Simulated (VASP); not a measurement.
# Si (C2/m) in VASP: further runs

Runs on Si. Level: PBE. Tasks: single point.

Everything below comes from runs of VASP 6.6.1. Logs are shortened: lines on timing, memory, paths and dates and some standing lists are left out, and cuts for length are marked.

## (1) The cell of the first run

It takes space group C2/m (No. 12, monoclinic). The conventional cell has a = 4.577 Å, b = 2.642 Å, c = 2.497 Å, α = 90.00°, β = 91.43°, γ = 90.00°. Within 3.3 Å of Si (site symmetry 2/m) lie 8 Si at 2.50 to 2.64 Å.

## (2) Single point, PBE (strain +0.0250 x Voigt [0, 0, 0, 1, 0, 0])

The input, INCAR:

```
SYSTEM = Si
  PREC = Accurate
  ENCUT = 520
  EDIFF = 1E-6
  ISMEAR = 0
  SIGMA = 0.15
  LREAL = .FALSE.
  LASPH = .TRUE.
  NELM = 60
  ALGO = Normal
  ISIF = 2
  LWAVE = .FALSE.
  LCHARG = .FALSE.
  GGA = PE
  NBANDS = 8
```

The input, KPOINTS:

```
Automatic mesh
0
G
  24 24 24
  0 0 0
```

The input, POSCAR:

```
Si
1.0
    2.6421154114      0.0000000000      0.0000000000
   -1.3210577057      2.2881390660      0.0286017383
    0.0000000000      0.0312113570      2.4969085588
Si
1
Direct
    0.0000000000      0.0000000000      0.0000000000
```

Potentials or basis: VASP PAW PBE potentials, release 64 (Si).

Started as:

```
$ cat potpaw_PBE.64/Si/POTCAR > POTCAR
$ mpirun -np 1 vasp_std > vasp.out
```

OUTCAR:

```text
SYSTEM = Si
   PREC = Accurate
   ENCUT = 520
   EDIFF = 1E-6
   ISMEAR = 0
   LREAL = .FALSE.
   LASPH = .TRUE.
   NELM = 60
   ISIF = 2
   GGA = PE

 ion  position               nearest neighbor table
   1  0.000  0.000  0.000-

  LATTYP: Found a base centered monoclinic cell.
 ALAT       =     4.5766356398
 B/A-ratio  =     0.5773051690
 C/A-ratio  =     0.5456199310
 COS(beta)  =    -0.0249960944

  Lattice vectors:

 A1 = (  -1.3210577057,  -2.2881390660,  -0.0286017383)
 A2 = (   1.3210577057,  -2.2881390660,  -0.0286017383)
 A3 = (   0.0000000000,   0.0312113570,   2.4969085588)

Analysis of symmetry for initial positions (statically):
=====================================================================
 Subroutine PRICEL returns:
 Original cell was already a primitive cell.

 Routine SETGRP: Setting up the symmetry group for a
 base centered monoclinic supercell.

 Subroutine GETGRP returns: Found  4 space group operations
 (whereof  4 operations were pure point group operations)
 out of a pool of  4 trial point group operations.

The static configuration has the point symmetry C_2h.

Analysis of symmetry for dynamics (positions and initial velocities):
=====================================================================
 Subroutine PRICEL returns:
 Original cell was already a primitive cell.

 Routine SETGRP: Setting up the symmetry group for a
 base centered monoclinic supercell.

 Subroutine GETGRP returns: Found  4 space group operations
 (whereof  4 operations were pure point group operations)
 out of a pool of  4 trial point group operations.

The dynamic configuration has the point symmetry C_2h.

 Subroutine INISYM returns: Found  4 space group operations
 (whereof  4 operations are pure point group operations),
 and found     1 'primitive' translations

----------------------------------------------------------------------------------------

                                     Primitive cell

  volume of cell :      15.0928

  direct lattice vectors                    reciprocal lattice vectors
     2.642115411  0.000000000  0.000000000     0.378484602  0.218552336 -0.002731904
    -1.321057706  2.288139066  0.028601738     0.000000000  0.437104671 -0.005463808
     0.000000000  0.031211357  2.496908559     0.000000000 -0.005006973  0.400557830

  length of vectors
     2.642115411  2.642270218  2.497103622     0.437061987  0.437138819  0.400589123

  position of ions in fractional coordinates (direct lattice)
     0.000000000  0.000000000  0.000000000

  ion indices of the primitive-cell ions
   primitive index   ion index
                 1           1

----------------------------------------------------------------------------------------

 KPOINTS: Automatic mesh

Automatic generation of k-mesh.
 Grid dimensions read from file:
 generate k-points for:   24   24   24

 Generating k-lattice:

  Cartesian coordinates                     Fractional coordinates (reciprocal lattice)
     0.015770192  0.009106347 -0.000113829     0.041666667  0.000000000  0.000000000
     0.000000000  0.018212695 -0.000227659     0.000000000  0.041666667  0.000000000
     0.000000000 -0.000208624  0.016689910     0.000000000 -0.000000000  0.041666667

  Length of vectors
     0.018210916  0.018214117  0.016691213

  Shift w.r.t. Gamma in fractional coordinates (k-lattice)
     0.000000000  0.000000000  0.000000000

 Subroutine IBZKPT returns following result:
 ===========================================

 Found   3614 irreducible k-points:

 Following reciprocal coordinates:
            Coordinates               Weight
  0.000000  0.000000  0.000000      1.000000
  0.041667 -0.000000 -0.000000      4.000000
  0.083333 -0.000000 -0.000000      4.000000
  0.125000 -0.000000 -0.000000      4.000000
  0.166667  0.000000 -0.000000      4.000000
  0.208333 -0.000000 -0.000000      4.000000
[... 16 lines left out ...]
  0.375000  0.041667  0.000000      4.000000
  0.416667  0.041667  0.000000      4.000000
 [... further k-points ...]
   k-points           NKPTS =   3614   k-points in BZ     NKDIM =   3614   number of bands    NBANDS=      8
   number of dos      NEDOS =    301   number of ions     NIONS =      1
   total plane-waves  NPLWV =   8000
   dimension x,y,z NGX =    20 NGY =   20 NGZ =   20
   dimension x,y,z NGXF=    40 NGYF=   40 NGZF=   40
   ions per type =               1
   NGX,Y,Z   is equivalent  to a cutoff of  12.58, 12.58, 13.32 a.u.
   NGXF,Y,Z  is equivalent  to a cutoff of  25.17, 25.17, 26.63 a.u.
 SYSTEM =  Si
   PREC   = accura    normal or accurate (medium, high low for compatibility)
   ISTART =      0    job   : 0-new  1-cont  2-samecut
   ICHARG =      2    charge: 1-file 2-atom 10-const
   ISPIN  =      1    spin polarized calculation?
   LNONCOLLINEAR =      F non collinear calculations
   LSORBIT =      F    spin-orbit coupling
   LASPH  =      T    aspherical Exc in radial PAW
   ENCUT  =  520.0 eV  38.22 Ry    6.18 a.u.   4.91  4.91  4.64*2*pi/ulx,y,z
   NELM   =     60;   NELMIN=  2; NELMDL= -5     # of ELM steps
   EDIFF  = 0.1E-05   stopping-criterion for ELM
   LREAL  =      F    real-space projection
   EDIFFG = 0.1E-04   stopping-criterion for IOM
   NSW    =      0    number of steps for IOM
   IBRION =     -1    ionic relax: 0-MD 1-quasi-New 2-CG
   NFREE  =      0    steps in history (QN), initial steepest desc. (CG)
   ISIF   =      2    stress and relaxation
   ISYM   =      2    0-nonsym 1-usesym 2-fastsym
   POTIM  = 0.5000    time-step for ionic-motion
   TEBEG  =    0.0;   TEEND  =   0.0 temperature during run
   PSTRESS=    0.0 pullay stress
   NELECT =       4.0000    total number of electrons
   NUPDOWN=      -1.0000    fix difference up-down
   EMIN   =  10.00;   EMAX   =-10.00  energy-range for DOS
   EFERMI =   0.00;   METHOD = LEGACY
   ISMEAR =     0;   SIGMA  =   0.15  broadening in eV -4-tet -1-fermi 0-gaus
   EFERMI_NEDOS =   21; number of points for ismear=-14 and -15
   IALGO  =     38    algorithm
   IMIX   =      4    mixing-type and parameters
     AMIX     =   0.40;   BMIX     =  1.00
     AMIX_MAG =   1.60;   BMIX_MAG =  1.00
  volume/ion in A,a.u.               =      15.09       101.85
  Fermi-wavevector in a.u.,A,eV,Ry     =   1.051571  1.987181 15.045337  1.105801
  Thomas-Fermi vector in A             =   2.186619
   LORBIT       =      0    0 simple, 1 ext, 2 COOP (PROOUT), +10 PAW based schemes
   GGA     = PE    functional components
   LHFCALC =     F    Hartree Fock is set to
   AEXX    =    0.0000 exact exchange contribution
   IVDW    =     0    specifies the selected vdW correction
   LEPSILON=     F    determine dielectric tensor
   LRPA    =     F    only Hartree local field effects (RPA)
 non-spin polarized calculation
 Gauss-broadening in eV      SIGMA  =   0.15
  energy-cutoff  :      520.00
  volume of cell :       15.09
 maximum number of plane-waves:       424
   NGX =  9   NGY =  9   NGZ =  9

 number of electron       4.0000000 magnetization

 Free energy of the ion-electron system (eV)
  ---------------------------------------------------
  ext. energy  EPLUGINS =         0.00000000
  ---------------------------------------------------
  free energy    TOTEN  =        -5.11588419 eV

  energy without entropy =       -5.11153880  energy(sigma->0) =       -5.11371149

 E-fermi :   9.3451     XC(G=0): -10.9538

 val. band max:        9.3450033772   @ k =   0.0833  -0.4583   0.3750
 cond. band min:       9.3478835083   @ k =   0.5000   0.2083   0.2083
 fundamental gap:      0.0028801312
 Fermi energy:         9.3451216243

 k-point     1 :       0.0000    0.0000    0.0000
  band No.  band energies     occupation
      1      -4.5618      2.00000
      2      16.7740      0.00000
      3      17.0167      0.00000
      4      19.4754      0.00000
      5      19.4822      0.00000
      6      21.5389      0.00000
      7      21.5442      0.00000
      8      26.8497      0.00000

 k-point     2 :       0.0417   -0.0000   -0.0000
  band No.  band energies     occupation
      1      -4.5139      2.00000
      2      16.5960      0.00000
      3      17.0567      0.00000
      4      19.1115      0.00000
      5      19.1213      0.00000
      6      21.5412      0.00000
      7      21.9949      0.00000
      8      27.3868      0.00000

 k-point     3 :       0.0833   -0.0000   -0.0000
  band No.  band energies     occupation
      1      -4.3700      2.00000
      2      15.9614      0.00000
      3      17.1755      0.00000
      4      18.4161      0.00000
      5      18.4708      0.00000
      6      21.5167      0.00000
      7      22.9408      0.00000
      8      28.5866      0.00000

 k-point     4 :       0.1250   -0.0000   -0.0000
  band No.  band energies     occupation
      1      -4.1305      2.00000
      2      14.8171      0.00000
      3      17.3665      0.00000
      4      17.7015      0.00000
      5      17.9808      0.00000
      6      21.5095      0.00000
      7      24.0758      0.00000
      8      29.4012      0.00000

 k-point     5 :       0.1667    0.0000   -0.0000
  band No.  band energies     occupation
      1      -3.7959      2.00000
      2      13.3808      0.00000
      3      17.0157      0.00000
      4      17.5758      0.00000
      5      17.7026      0.00000
      6      21.5952      0.00000
      7      25.3253      0.00000
      8      30.1609      0.00000

 k-point     6 :       0.2083   -0.0000   -0.0000
  band No.  band energies     occupation
      1      -3.3667      2.00000
      2      11.8475      0.00000
      3      16.4136      0.00000
      4      17.2812      0.00000
      5      18.0239      0.00000
      6      21.8159      0.00000
      7      26.6651      0.00000
      8      30.7872      0.00000

 k-point     7 :       0.2500   -0.0000   -0.0000
  band No.  band energies     occupation
      1      -2.8437      2.00000
      2      10.3080      0.00000
      3      15.8853      0.00000
      4      16.9626      0.00000
      5      18.4549      0.00000
      6      22.1796      0.00000
      7      28.0805      0.00000
      8      29.8818      0.00000

 k-point     8 :       0.2917    0.0000    0.0000
  band No.  band energies     occupation
      1      -2.2281      2.00000
      2       8.8034      2.00000
      3      15.4357      0.00000
      4      16.6586      0.00000
      5      18.9614      0.00000
      6      22.6762      0.00000
      7      28.6791      0.00000
      8      29.5586      0.00000

 k-point     9 :       0.3333   -0.0000   -0.0000
  band No.  band energies     occupation
      1      -1.5216      2.00000
      2       7.3550      2.00000
      3      15.0667      0.00000
      4      16.3867      0.00000
      5      19.5368      0.00000
      6      23.2896      0.00000
      7      27.5068      0.00000
      8      31.1048      0.00000

 k-point    10 :       0.3750   -0.0000   -0.0000
  band No.  band energies     occupation
      1      -0.7266      2.00000
      2       5.9759      2.00000
      3      14.7791      0.00000
      4      16.1617      0.00000
      5      20.1692      0.00000
      6      23.9997      0.00000
      7      26.3970      0.00000
      8      30.2882      0.00000
[... 78 lines left out ...]
 k-point    18 :       0.1667    0.0417   -0.0000
  band No.  band energies     occupation
      1      -3.5572      2.00000
      2      12.6334      0.00000
      3      15.7980      0.00000
      4      17.8273      0.00000
      5      18.2597      0.00000
      6      21.8193      0.00000
      7      25.7389      0.00000
      8      30.7830      0.00000

 k-point    19 :       0.2083    0.0417   -0.0000
  band No.  band energies     occupation
      1      -3.0811      2.00000
      2      11.1002      0.00000
      3      15.2195      0.00000
      4      17.9367      0.00000
      5      18.2914      0.00000
      6      22.0785      0.00000
      7      27.0662      0.00000
      8      30.4643      0.00000

 k-point    20 :       0.2500    0.0417   -0.0000
  band No.  band energies     occupation
      1      -2.5117      2.00000
      2       9.5789      0.02751
      3      14.7270      0.00000
      4      17.6926      0.00000
      5      18.7348      0.00000
      6      22.4867      0.00000
      7      28.4619      0.00000
      8      29.2902      0.00000

 k-point    21 :       0.2917    0.0417    0.0000
  band No.  band energies     occupation
      1      -1.8506      2.00000
      2       8.1025      2.00000
      3      14.3158      0.00000
      4      17.4348      0.00000
      5      19.2714      0.00000
      6      23.0290      0.00000
      7      28.1064      0.00000
      8      29.8583      0.00000

 k-point    22 :       0.3333    0.0417   -0.0000
  band No.  band energies     occupation
      1      -1.0995      2.00000
      2       6.6885      2.00000
      3      13.9857      0.00000
      4      17.2042      0.00000
      5      19.8746      0.00000
      6      23.6846      0.00000
      7      26.9681      0.00000
      8      30.5531      0.00000

 k-point    23 :       0.3750    0.0417    0.0000
  band No.  band energies     occupation
      1      -0.2623      2.00000
      2       5.3490      2.00000
      3      13.7372      0.00000
      4      17.0192      0.00000
      5      20.5249      0.00000
      6      24.4254      0.00000
      7      25.9100      0.00000
      8      29.8010      0.00000

 k-point    24 :       0.4167    0.0417    0.0000
  band No.  band energies     occupation
      1       0.6511      2.00000
      2       4.0988      2.00000
      3      13.5711      0.00000
      4      16.8908      0.00000
      5      21.1741      0.00000
      6      24.9232      0.00000
      7      25.2714      0.00000
      8      28.8496      0.00000

 [... further k-points ...]
[... 5 lines left out ...]
  --------------------------------------------------------------------------------------
  -------------------------------------------------------------------------------------
  Total        0.0525166      0.0645598     -0.1179882      0.0000000     -0.1666389      0.0000000
  in kB        5.5749123      6.8533600    -12.5250697      0.0000000    -17.6896046      0.0000000
  external PRESSURE =      -0.0322658 kB  Pullay stress =       0.0000000 kB

 VOLUME and BASIS-vectors are now :
 -----------------------------------------------------------------------------
  energy-cutoff  :      520.00
  volume of cell :       15.09
      direct lattice vectors                 reciprocal lattice vectors
     2.642115411  0.000000000  0.000000000     0.378484602  0.218552336 -0.002731904
    -1.321057706  2.288139066  0.028601738     0.000000000  0.437104671 -0.005463808
     0.000000000  0.031211357  2.496908559     0.000000000 -0.005006973  0.400557830

 POSITION                                       TOTAL-FORCE (eV/Angst)
 -----------------------------------------------------------------------------------
      0.00000      0.00000      0.00000         0.000000      0.000000      0.000000
 -----------------------------------------------------------------------------------
    total drift:                               -0.000000     -0.000000      0.000000

  FREE ENERGIE OF THE ION-ELECTRON SYSTEM (eV)
  ---------------------------------------------------
  free  energy   TOTEN  =        -5.1158841863 eV

  energy  without entropy=       -5.1115388019  energy(sigma->0) =       -5.11371149
```

It took 2.1 min on 1 thread of Intel Xeon 6975P-C (Granite Rapids), shared host; peak memory 0.44 GiB.

What came out:

```
Free energy            : -5.1159 eV
Pressure               : 0.0 GPa
Band gap on the k mesh : zero (band 2 reaches 16.77 eV, above the bottom of band 3 at 4.89 eV)
```

Stress tensor (GPa, compression positive):
```
 0.56  0.00  0.00
 0.00  0.69 -1.77
 0.00 -1.77 -1.25
```

Caveat: the cell differs from its parent crystal (strain +0.0250 x Voigt [0, 0, 0, 1, 0, 0]).

## (3) Single point, PBE (strain +0.0375 x Voigt [0, 0, 0, 1, 0, 0])

The input, INCAR:

```
  ALGO = Normal
  EDIFF = 1E-7
  ENCUT = 520
  GGA = PE
  ISIF = 2
  ISMEAR = 0
  LASPH = True
  LCHARG = False
  LREAL = False
  LWAVE = False
  NBANDS = 8
  NELM = 80
  PREC = Accurate
  SIGMA = 0.15
```

The input, KPOINTS:

```
k-points
0
Gamma
  24 24 24
```

The input, POSCAR:

```
Si
1.0
    2.6421154114      0.0000000000      0.0000000000
   -1.3210577057      2.2881390660      0.0429026075
    0.0000000000      0.0468170355      2.4969085588
Si
1
Direct
    0.0000000000      0.0000000000      0.0000000000
```

Potentials or basis: VASP PAW PBE potentials, release 64 (Si).

Started as:

```
$ cat potpaw_PBE.64/Si/POTCAR > POTCAR
$ mpirun -np 1 vasp_std > vasp.out
```

Run time: 2 min. Hardware: 1 thread of Intel Xeon 6975P-C (Granite Rapids), shared host; peak memory 0.44 GiB.

It converged, with:

| Property | Result |
| --- | --- |
| Free energy | -5.1133 eV |
| Pressure | 0.0 GPa |
| Band gap on the k mesh | zero (band 2 reaches 16.79 eV, above the bottom of band 3 at 4.90 eV) |

Stress tensor (GPa, compression positive):
```
 0.45  0.00  0.00
 0.00  0.72 -2.69
 0.00 -2.69 -1.16
```

Levels at points of the mesh, in eV from the Fermi level:
```csv
k point,band 1,band 2,band 3,band 4,band 5,band 6
"(0.00, 0.00, 0.00)",-13.90,7.44,7.68,10.14,10.15,12.20
"(0.50, 0.00, 0.00)",-7.55,-6.64,5.07,6.52,12.38,14.82
"(0.00, 0.50, 0.00)",-7.54,-6.64,5.06,6.51,12.27,14.63
"(0.00, 0.00, 0.50)",-9.19,-7.04,13.48,13.55,14.76,14.79
"(0.50, 0.00, 0.50)",-2.96,-2.04,-2.01,1.59,8.51,11.67
"(0.00, 0.50, 0.50)",-3.07,-2.09,-1.89,1.64,8.57,12.14
```

Caveat: the cell differs from its parent crystal (strain +0.0375 x Voigt [0, 0, 0, 1, 0, 0]).

## (4) Single point, PBE (strain +0.0125 x Voigt [0, 0, 0, 1, 0, 0])

The input, INCAR:

```
PREC     = Accurate       # precision mode
ENCUT    = 520            # plane-wave cutoff, eV
EDIFF    = 1E-6           # SCF threshold, eV
ISMEAR   = 0              # smearing method
SIGMA    = 0.15           # smearing width, eV
LREAL    = False          # projectors in reciprocal space
LASPH    = True           # aspherical terms in the spheres
NELM     = 60             # most SCF steps
ALGO     = Normal         # electronic algorithm
ISIF     = 2              # what is computed and relaxed
LWAVE    = False          # write WAVECAR
LCHARG   = True           # write CHGCAR
GGA      = PE             # functional
LELF     = True           # ELF
LVHAR    = True         
NBANDS   = 8              # bands
```

The input, KPOINTS:

```
Automatic mesh
0
Gamma
  24 24 24
```

The input, POSCAR:

```
Si
1.0
    2.6421154114      0.0000000000      0.0000000000
   -1.3210577057      2.2881390660      0.0143008692
    0.0000000000      0.0156056785      2.4969085588
Si
1
Direct
    0.0000000000      0.0000000000      0.0000000000
```

Started as:

```
$ cat potpaw_PBE.64/Si/POTCAR > POTCAR
$ mpirun -np 1 vasp_std > vasp.out
```

It took 1.7 min on 1 thread of Intel Xeon 6975P-C (Granite Rapids), shared host; peak memory 0.44 GiB.

Results (log left out):

* Free energy: -5.1174 eV
* Pressure: 0.0 GPa
* Band gap on the k mesh: zero (band 2 reaches 16.77 eV, above the bottom of band 3 at 4.89 eV)

Stress tensor (GPa, compression positive):
```
 0.64  0.00  0.00
 0.00  0.68 -0.87
 0.00 -0.87 -1.35
```

Levels at points of the mesh, in eV from the Fermi level:
```tsv
k point	band 1	band 2	band 3	band 4	band 5	band 6
(0.00, 0.00, 0.00)	-13.91	7.42	7.66	10.12	10.13	12.19
(0.50, 0.00, 0.00)	-7.55	-6.65	5.06	6.50	12.39	14.86
(0.00, 0.50, 0.00)	-7.55	-6.65	5.06	6.50	12.37	14.84
(0.00, 0.00, 0.50)	-9.20	-7.05	13.55	13.55	14.83	14.83
(0.50, 0.00, 0.50)	-2.94	-2.06	-2.04	1.56	8.55	12.02
(0.00, 0.50, 0.50)	-2.95	-2.05	-2.05	1.57	8.55	12.13
```

Caveat: the cell differs from its parent crystal (strain +0.0125 x Voigt [0, 0, 0, 1, 0, 0]).

## (5) Overview

```csv
cell,gap on the mesh (eV),pressure (GPa)
"a = 2.642, b = 2.642, c = 2.497 Å, angles 88.8, 90.0, 120.0°, 1 atom",none,0.0
"a = 2.642, b = 2.642, c = 2.497 Å, angles 88.1, 90.0, 120.0°, 1 atom",none,0.0
"a = 2.642, b = 2.642, c = 2.497 Å, angles 89.4, 90.0, 120.0°, 1 atom",none,0.0
```

Alike in all rows: task single point; level PBE; potentials or basis VASP PAW PBE potentials, release 64 (Si); no spin polarisation; k mesh 24 × 24 × 24; cutoff (eV) 520; smearing gaussian 0.15 eV.

Total energies depend on the potentials used, so only differences within one code and one set of settings carry meaning.
